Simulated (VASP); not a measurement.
# Bi2PdPt (P-3m1) in VASP: further runs

Bi2PdPt is run at these levels: r2SCAN; tasks: single point.

Everything below comes from runs of VASP 6.6.1. Logs are shortened: lines on timing, memory, paths and dates and some standing lists are left out, and cuts for length are marked.

**1. The cell of the first run**

The structure is trigonal, space group P-3m1 (No. 164). Conventional cell: a = 4.256 Å, b = 4.256 Å, c = 5.531 Å, α = 90.00°, β = 90.00°, γ = 120.00°. Within 3.8 Å of Bi (site symmetry 3m) lie 3 Pt at 2.81 Å and 3 Pd at 2.83 Å and 6 Bi at 3.66 to 3.74 Å. Within 3.6 Å of Pd (site symmetry -3m) lie 2 Pt at 2.77 Å and 6 Bi at 2.83 Å. Within 3.6 Å of Pt (site symmetry -3m) lie 2 Pd at 2.77 Å and 6 Bi at 2.81 Å.

**2. Single point, r2SCAN**

File POSCAR:

```
Bi2PdPt
1.0
    4.2556050769      0.0000000000      0.0000000000
   -2.1278025385      3.6854620611      0.0000000000
    0.0000000000      0.0000000000      5.5305420838
Bi Pd Pt
2 1 1
Direct
    0.3333333333      0.6666666667      0.2448810000
    0.6666666667      0.3333333333      0.7551190000
    0.0000000000      0.0000000000      0.5000000000
    0.0000000000      0.0000000000      0.0000000000
```

File INCAR.step1:

```
SYSTEM = Bi2PdPt
PREC     = Accurate       ! precision mode
ENCUT    = 520            ! plane-wave cutoff, eV
ISMEAR   = -1             ! smearing method
SIGMA    = 0.1            ! smearing width, eV
LREAL    = .FALSE.        ! projectors in reciprocal space
LASPH    = .TRUE.         ! aspherical terms in the spheres
NELM     = 60             ! most SCF steps
NBANDS   = 33             ! bands
GGA      = PE             ! functional
ALGO     = Normal         ! electronic algorithm
EDIFF    = 1E-4           ! SCF threshold, eV
LWAVE    = .TRUE.         ! write WAVECAR
LCHARG   = .FALSE.        ! write CHGCAR
```

File INCAR.step2:

```
SYSTEM = Bi2PdPt
PREC     = Accurate       ! precision mode
ENCUT    = 520            ! plane-wave cutoff, eV
EDIFF    = 1E-6           ! SCF threshold, eV
ISMEAR   = -1             ! smearing method
SIGMA    = 0.1            ! smearing width, eV
LREAL    = .FALSE.        ! projectors in reciprocal space
LASPH    = .TRUE.         ! aspherical terms in the spheres
NELM     = 60             ! most SCF steps
ALGO     = Normal         ! electronic algorithm
ISIF     = 2              ! what is computed and relaxed
LWAVE    = .FALSE.        ! write WAVECAR
LCHARG   = .TRUE.         ! write CHGCAR
METAGGA  = R2SCAN         ! meta-GGA
LMIXTAU  = .TRUE.       
LELF     = .TRUE.         ! ELF
LVHAR    = .TRUE.       
NBANDS   = 33             ! bands
ISTART   = 1
```

File KPOINTS:

```
Automatic mesh
0
G
  6 6 4
  0 0 0
```

Potentials or basis: VASP PAW PBE potentials, release 64 (Bi_d, Pd, Pt).

Started as:

```
> cat potpaw_PBE.64/Bi_d/POTCAR potpaw_PBE.64/Pd/POTCAR potpaw_PBE.64/Pt/POTCAR > POTCAR
> cp INCAR.step1 INCAR
> mpirun -np 1 vasp_std > vasp.out
> cp INCAR.step2 INCAR
> mpirun -np 1 vasp_std > vasp.out
```

OUTCAR:

```text
SYSTEM = Bi2PdPt
   PREC = Accurate
   ENCUT = 520
   EDIFF = 1E-6
   ISMEAR = -1
   LREAL = .FALSE.
   LASPH = .TRUE.
   NELM = 60
   ISIF = 2
   METAGGA = R2SCAN
   ISTART = 1

 ion  position               nearest neighbor table
   1  0.333  0.667  0.245-   4 2.81   4 2.81   4 2.81   3 2.83   3 2.83   3 2.83   2 3.66   2 3.66
                             2 3.66   2 3.74   2 3.74   2 3.74
   2  0.667  0.333  0.755-   4 2.81   4 2.81   4 2.81   3 2.83   3 2.83   3 2.83   1 3.66   1 3.66
                             1 3.66   1 3.74   1 3.74   1 3.74
   3  0.000  0.000  0.500-   4 2.77   4 2.77   1 2.83   2 2.83   2 2.83   1 2.83   2 2.83   1 2.83

   4  0.000  0.000  0.000-   3 2.77   3 2.77   1 2.81   2 2.81   2 2.81   1 2.81   2 2.81   1 2.81

  LATTYP: Found a hexagonal cell.
 ALAT       =     4.2556050769
 C/A-ratio  =     1.2995900662

  Lattice vectors:

 A1 = (   4.2556050769,   0.0000000000,   0.0000000000)
 A2 = (  -2.1278025385,   3.6854620611,   0.0000000000)
 A3 = (   0.0000000000,   0.0000000000,   5.5305420838)

Analysis of symmetry for initial positions (statically):
=====================================================================
 Subroutine PRICEL returns:
 Original cell was already a primitive cell.

 Routine SETGRP: Setting up the symmetry group for a
 hexagonal supercell.

 Subroutine GETGRP returns: Found 12 space group operations
 (whereof 12 operations were pure point group operations)
 out of a pool of 24 trial point group operations.

The static configuration has the point symmetry D_3d.

Analysis of symmetry for dynamics (positions and initial velocities):
=====================================================================
 Subroutine PRICEL returns:
 Original cell was already a primitive cell.

 Routine SETGRP: Setting up the symmetry group for a
 hexagonal supercell.

 Subroutine GETGRP returns: Found 12 space group operations
 (whereof 12 operations were pure point group operations)
 out of a pool of 24 trial point group operations.

The dynamic configuration has the point symmetry D_3d.

 Subroutine INISYM returns: Found 12 space group operations
 (whereof 12 operations are pure point group operations),
 and found     1 'primitive' translations

----------------------------------------------------------------------------------------

                                     Primitive cell

  volume of cell :      86.7403

  direct lattice vectors                    reciprocal lattice vectors
     4.255605077  0.000000000  0.000000000     0.234984211  0.135668199  0.000000000
    -2.127802539  3.685462061  0.000000000     0.000000000  0.271336398  0.000000000
     0.000000000  0.000000000  5.530542084     0.000000000  0.000000000  0.180814102

  length of vectors
     4.255605077  4.255605039  5.530542084     0.271336395  0.271336398  0.180814102

  position of ions in fractional coordinates (direct lattice)
     0.333333333  0.666666667  0.244881000
     0.666666667  0.333333333  0.755119000
     0.000000000  0.000000000  0.500000000
     0.000000000  0.000000000  0.000000000

  ion indices of the primitive-cell ions
   primitive index   ion index
                 1           1
                 2           2
                 3           3
                 4           4

----------------------------------------------------------------------------------------

 KPOINTS: Automatic mesh

Automatic generation of k-mesh.
 Grid dimensions read from file:
 generate k-points for:    6    6    4

 Generating k-lattice:

  Cartesian coordinates                     Fractional coordinates (reciprocal lattice)
     0.039164035  0.022611366  0.000000000     0.166666667  0.000000000  0.000000000
     0.000000000  0.045222733  0.000000000     0.000000000  0.166666667  0.000000000
     0.000000000  0.000000000  0.045203525     0.000000000  0.000000000  0.250000000

  Length of vectors
     0.045222733  0.045222733  0.045203525

  Shift w.r.t. Gamma in fractional coordinates (k-lattice)
     0.000000000  0.000000000  0.000000000

 Subroutine IBZKPT returns following result:
 ===========================================

 Found     24 irreducible k-points:

 Following reciprocal coordinates:
            Coordinates               Weight
  0.000000  0.000000  0.000000      1.000000
  0.166667 -0.000000  0.000000      6.000000
  0.333333  0.000000  0.000000      6.000000
  0.500000 -0.000000  0.000000      3.000000
  0.166667  0.166667  0.000000      6.000000
  0.333333  0.166667  0.000000     12.000000
[... 16 lines left out ...]
  0.333333  0.166667  0.500000     12.000000
  0.333333  0.333333  0.500000      2.000000
   k-points           NKPTS =     24   k-points in BZ     NKDIM =     24   number of bands    NBANDS=     33
   number of dos      NEDOS =    301   number of ions     NIONS =      4
   total plane-waves  NPLWV =  43008
   dimension x,y,z NGX =    32 NGY =   32 NGZ =   42
   dimension x,y,z NGXF=    64 NGYF=   64 NGZF=   84
   ions per type =               2   1   1
   NGX,Y,Z   is equivalent  to a cutoff of  12.50, 12.50, 12.63 a.u.
   NGXF,Y,Z  is equivalent  to a cutoff of  25.00, 25.00, 25.25 a.u.
 SYSTEM =  Bi2PdPt
   PREC   = accura    normal or accurate (medium, high low for compatibility)
   ISTART =      1    job   : 0-new  1-cont  2-samecut
   ICHARG =      0    charge: 1-file 2-atom 10-const
   ISPIN  =      1    spin polarized calculation?
   LNONCOLLINEAR =      F non collinear calculations
   LSORBIT =      F    spin-orbit coupling
   LASPH  =      T    aspherical Exc in radial PAW
   ENCUT  =  520.0 eV  38.22 Ry    6.18 a.u.   7.91  7.91 10.28*2*pi/ulx,y,z
   NELM   =     60;   NELMIN=  2; NELMDL=  0     # of ELM steps
   EDIFF  = 0.1E-05   stopping-criterion for ELM
   LREAL  =      F    real-space projection
   EDIFFG = 0.1E-04   stopping-criterion for IOM
   NSW    =      0    number of steps for IOM
   IBRION =     -1    ionic relax: 0-MD 1-quasi-New 2-CG
   NFREE  =      0    steps in history (QN), initial steepest desc. (CG)
   ISIF   =      2    stress and relaxation
   ISYM   =      2    0-nonsym 1-usesym 2-fastsym
   POTIM  = 0.5000    time-step for ionic-motion
   TEBEG  =    0.0;   TEEND  =   0.0 temperature during run
   PSTRESS=    0.0 pullay stress
   NELECT =      50.0000    total number of electrons
   NUPDOWN=      -1.0000    fix difference up-down
   EMIN   =  10.00;   EMAX   =-10.00  energy-range for DOS
   EFERMI =   0.00;   METHOD = LEGACY
   ISMEAR =    -1;   SIGMA  =   0.10  broadening in eV -4-tet -1-fermi 0-gaus
   EFERMI_NEDOS =   21; number of points for ismear=-14 and -15
   IALGO  =     38    algorithm
   IMIX   =      4    mixing-type and parameters
     AMIX     =   0.40;   BMIX     =  1.00
     AMIX_MAG =   1.60;   BMIX_MAG =  1.00
  volume/ion in A,a.u.               =      21.69       146.34
  Fermi-wavevector in a.u.,A,eV,Ry     =   1.362462  2.574681 25.256545  1.856304
  Thomas-Fermi vector in A             =   2.488950
   LORBIT       =      0    0 simple, 1 ext, 2 COOP (PROOUT), +10 PAW based schemes
   METAGGA = R2SCAN    functional components
   LHFCALC =     F    Hartree Fock is set to
   AEXX    =    0.0000 exact exchange contribution
   IVDW    =     0    specifies the selected vdW correction
   LEPSILON=     F    determine dielectric tensor
   LRPA    =     F    only Hartree local field effects (RPA)
 non-spin polarized calculation
  energy-cutoff  :      520.00
  volume of cell :       86.74
 maximum number of plane-waves:      2364
   NGX = 15   NGY = 15   NGZ = 21

 number of electron      50.0000005 magnetization

 Free energy of the ion-electron system (eV)
  ---------------------------------------------------
  ext. energy  EPLUGINS =         0.00000000
  ---------------------------------------------------
  free energy    TOTEN  =      -192.56929505 eV

  energy without entropy =     -192.50596834  energy(sigma->0) =     -192.53763169

 E-fermi :   9.4584     XC(G=0): -12.4043

 val. band max:        9.4350566922   @ k =   0.0000   0.3333   0.2500
 cond. band min:       9.4874694961   @ k =   0.3333   0.1667   0.0000
 fundamental gap:      0.0524128039
 Fermi energy:         9.4584170102

 k-point     1 :       0.0000    0.0000    0.0000
  band No.  band energies     occupation
      1     -14.2554      2.00000
      2     -14.2554      2.00000
      3     -14.2036      2.00000
      4     -14.2036      2.00000
      5     -14.1981      2.00000
      6     -14.1934      2.00000
[... 25 lines left out ...]
     32      15.8484      0.00000
     33      17.9366      0.00000

 k-point     2 :       0.1667   -0.0000    0.0000
  band No.  band energies     occupation
      1     -14.2546      2.00000
      2     -14.2474      2.00000
      3     -14.2135      2.00000
      4     -14.2022      2.00000
      5     -14.1971      2.00000
      6     -14.1887      2.00000
[... 25 lines left out ...]
     32      16.3751      0.00000
     33      16.8832      0.00000

 k-point     3 :       0.3333    0.0000    0.0000
  band No.  band energies     occupation
      1     -14.2531      2.00000
      2     -14.2429      2.00000
      3     -14.2287      2.00000
      4     -14.1976      2.00000
      5     -14.1839      2.00000
      6     -14.1797      2.00000
[... 25 lines left out ...]
     32      16.1163      0.00000
     33      17.9030      0.00000

 k-point     4 :       0.5000   -0.0000    0.0000
  band No.  band energies     occupation
      1     -14.2524      2.00000
      2     -14.2496      2.00000
      3     -14.2352      2.00000
      4     -14.1906      2.00000
      5     -14.1773      2.00000
      6     -14.1754      2.00000
[... 673 lines left out ...]
     32      16.6415      0.00000
     33      18.5569      0.00000

 k-point    23 :       0.3333    0.1667    0.5000
  band No.  band energies     occupation
      1     -14.2338      2.00000
      2     -14.2287      2.00000
      3     -14.2181      2.00000
      4     -14.2100      2.00000
      5     -14.1967      2.00000
      6     -14.1889      2.00000
[... 25 lines left out ...]
     32      17.7444      0.00000
     33      18.5440      0.00000

 k-point    24 :       0.3333    0.3333    0.5000
  band No.  band energies     occupation
      1     -14.2269      2.00000
      2     -14.2269      2.00000
      3     -14.2203      2.00000
      4     -14.2012      2.00000
      5     -14.1884      2.00000
      6     -14.1859      2.00000
[... 25 lines left out ...]
     32      16.9468      0.00000
     33      18.9090      0.00000

------------------------ aborting loop because EDIFF is reached ----------------------------------------

  FORCE on cell =-STRESS in cart. coord.  units (eV):
  Direction    XX          YY          ZZ          XY          YZ          ZX
  --------------------------------------------------------------------------------------
  -------------------------------------------------------------------------------------
  Total        3.6065238      3.6065237      3.8862710     -0.0000000      0.0000000      0.0000000
  in kB       66.6159797     66.6159782     71.7831809     -0.0000000      0.0000000      0.0000000
  external PRESSURE =      68.3383796 kB  Pullay stress =       0.0000000 kB

 VOLUME and BASIS-vectors are now :
 -----------------------------------------------------------------------------
  energy-cutoff  :      520.00
  volume of cell :       86.74
      direct lattice vectors                 reciprocal lattice vectors
     4.255605077  0.000000000  0.000000000     0.234984211  0.135668199  0.000000000
    -2.127802539  3.685462061  0.000000000     0.000000000  0.271336398  0.000000000
     0.000000000  0.000000000  5.530542084     0.000000000  0.000000000  0.180814102

 POSITION                                       TOTAL-FORCE (eV/Angst)
 -----------------------------------------------------------------------------------
     -0.00000      2.45697      1.35432         0.000000     -0.000000      0.160367
      2.12780      1.22849      4.17622        -0.000000      0.000000     -0.160367
      0.00000      0.00000      2.76527         0.000000      0.000000     -0.000000
      0.00000      0.00000      0.00000        -0.000000      0.000000     -0.000000
 -----------------------------------------------------------------------------------
    total drift:                                0.000000     -0.000000      0.000000

  FREE ENERGIE OF THE ION-ELECTRON SYSTEM (eV)
  ---------------------------------------------------
  free  energy   TOTEN  =      -192.5692950508 eV

  energy  without entropy=     -192.5059683373  energy(sigma->0) =     -192.53763169
```

Run time: 1.8 min. Hardware: 1 thread of Intel Xeon 6975P-C (Granite Rapids), shared host; peak memory 0.25 GiB.

What came out:

```yaml
Free_energy: -192.5693 eV
Pressure: 6.8 GPa
Largest_force: 0.160 eV/Å
Band_gap_on_the_k_mesh: zero (bands 25 and 26 overlap by 3.92 eV)
```

Forces in eV/Å, atoms in the order of the input:
```
Bi   0.000  0.000  0.160
Bi   0.000  0.000 -0.160
Pd   0.000  0.000  0.000
Pt   0.000  0.000  0.000
```

Levels at points of the mesh, in eV from the Fermi level:
| k point | band 21 | band 22 | band 23 | band 24 | band 25 | band 26 | band 27 | band 28 | band 29 | band 30 |
| --- | --- | --- | --- | --- | --- | --- | --- | --- | --- | --- |
| (0.00, 0.00, 0.00) | -2.06 | -2.06 | 0.51 | 0.56 | 0.56 | 2.83 | 3.26 | 3.27 | 3.57 | 3.57 |
| (0.50, 0.00, 0.00) | -2.65 | -2.55 | -2.28 | -2.18 | -2.04 | -1.31 | 2.08 | 4.67 | 4.71 | 4.91 |
| (0.00, 0.00, 0.50) | -3.18 | -3.18 | -1.36 | -0.93 | 2.22 | 2.22 | 2.94 | 2.94 | 5.48 | 5.52 |
| (0.50, 0.00, 0.50) | -3.03 | -2.96 | -2.90 | -2.68 | 0.33 | 1.08 | 1.51 | 1.67 | 4.92 | 5.14 |

Caveat: the cell stands under pressure; the PAW data sets were made with another functional, which shifts forces and pressure a little; spin-orbit coupling is left out, which moves the levels of the heavy elements.

**3. Single point, r2SCAN**

This run uses another cell than the first one, of 22.37 Å³/atom.

File POSCAR:

```
Bi2PdPt
1.0
    4.2999374870      0.0000000000      0.0000000000
   -2.1499687435      3.7238550539      0.0000000000
    0.0000000000      0.0000000000      5.5881560435
Bi Pd Pt
2 1 1
Direct
    0.3333333333      0.6666666667      0.2448810000
    0.6666666667      0.3333333333      0.7551190000
    0.0000000000      0.0000000000      0.5000000000
    0.0000000000      0.0000000000      0.0000000000
```

File INCAR.step1:

```
SYSTEM = Bi2PdPt
ALGO = Normal
EDIFF = 1E-4
ENCUT = 520
GGA = PE
ISMEAR = -1
LASPH = .TRUE.
LCHARG = .FALSE.
LREAL = .FALSE.
LWAVE = .TRUE.
NBANDS = 33
NELM = 60
PREC = Accurate
SIGMA = 0.1
```

File INCAR.step2:

```
SYSTEM = Bi2PdPt
ALGO = Normal
EDIFF = 1E-7
ENCUT = 520
ISIF = 2
ISMEAR = -1
ISTART = 1
LASPH = .TRUE.
LCHARG = .TRUE.
LELF = .TRUE.
LMIXTAU = .TRUE.
LREAL = .FALSE.
LVHAR = .TRUE.
LWAVE = .FALSE.
METAGGA = R2SCAN
NBANDS = 33
NELM = 60
PREC = Accurate
SIGMA = 0.1
```

File KPOINTS:

```
k-points
0
G
  6 6 4
  0 0 0
```

Potentials or basis: VASP PAW PBE potentials, release 64 (Bi_d, Pd, Pt).

Started as:

```
> cat potpaw_PBE.64/Bi_d/POTCAR potpaw_PBE.64/Pd/POTCAR potpaw_PBE.64/Pt/POTCAR > POTCAR
> cp INCAR.step1 INCAR
> mpirun -np 1 vasp_std > vasp.out
> cp INCAR.step2 INCAR
> mpirun -np 1 vasp_std > vasp.out
```

Run time: 2.1 min. Hardware: 1 thread of Intel Xeon 6975P-C (Granite Rapids), shared host; peak memory 0.25 GiB.

It converged, with:

* Free energy: -192.6512 eV
* Pressure: 2.7 GPa
* Largest force: 0.083 eV/Å
* Band gap on the k mesh: zero (bands 25 and 26 overlap by 3.78 eV)

Forces on the atoms (eV/Å):
```
Bi   0.000  0.000  0.083
Bi   0.000  0.000 -0.083
Pd   0.000  0.000  0.000
Pt   0.000  0.000  0.000
```

Stress tensor (GPa, compression positive):
```
2.62 0.00 0.00
0.00 2.62 0.00
0.00 0.00 2.88
```

Levels at points of the mesh, in eV from the Fermi level:
| k point | band 22 | band 23 | band 24 | band 25 | band 26 | band 27 | band 28 | band 29 |
| --- | --- | --- | --- | --- | --- | --- | --- | --- |
| (0.00, 0.00, 0.00) | -1.96 | 0.48 | 0.57 | 0.57 | 2.83 | 3.02 | 3.18 | 3.46 |
| (0.50, 0.00, 0.00) | -2.42 | -2.17 | -2.07 | -1.94 | -1.32 | 2.01 | 4.55 | 4.61 |
| (0.00, 0.00, 0.50) | -3.02 | -1.39 | -0.94 | 2.16 | 2.16 | 2.86 | 2.86 | 5.33 |
| (0.50, 0.00, 0.50) | -2.82 | -2.77 | -2.55 | 0.36 | 1.09 | 1.44 | 1.59 | 4.81 |

Caveat: the PAW data sets were made with another functional, which shifts forces and pressure a little; spin-orbit coupling is left out, which moves the levels of the heavy elements.

The gap in the log of VASP goes by the Fermi energy; the results here count the filled bands.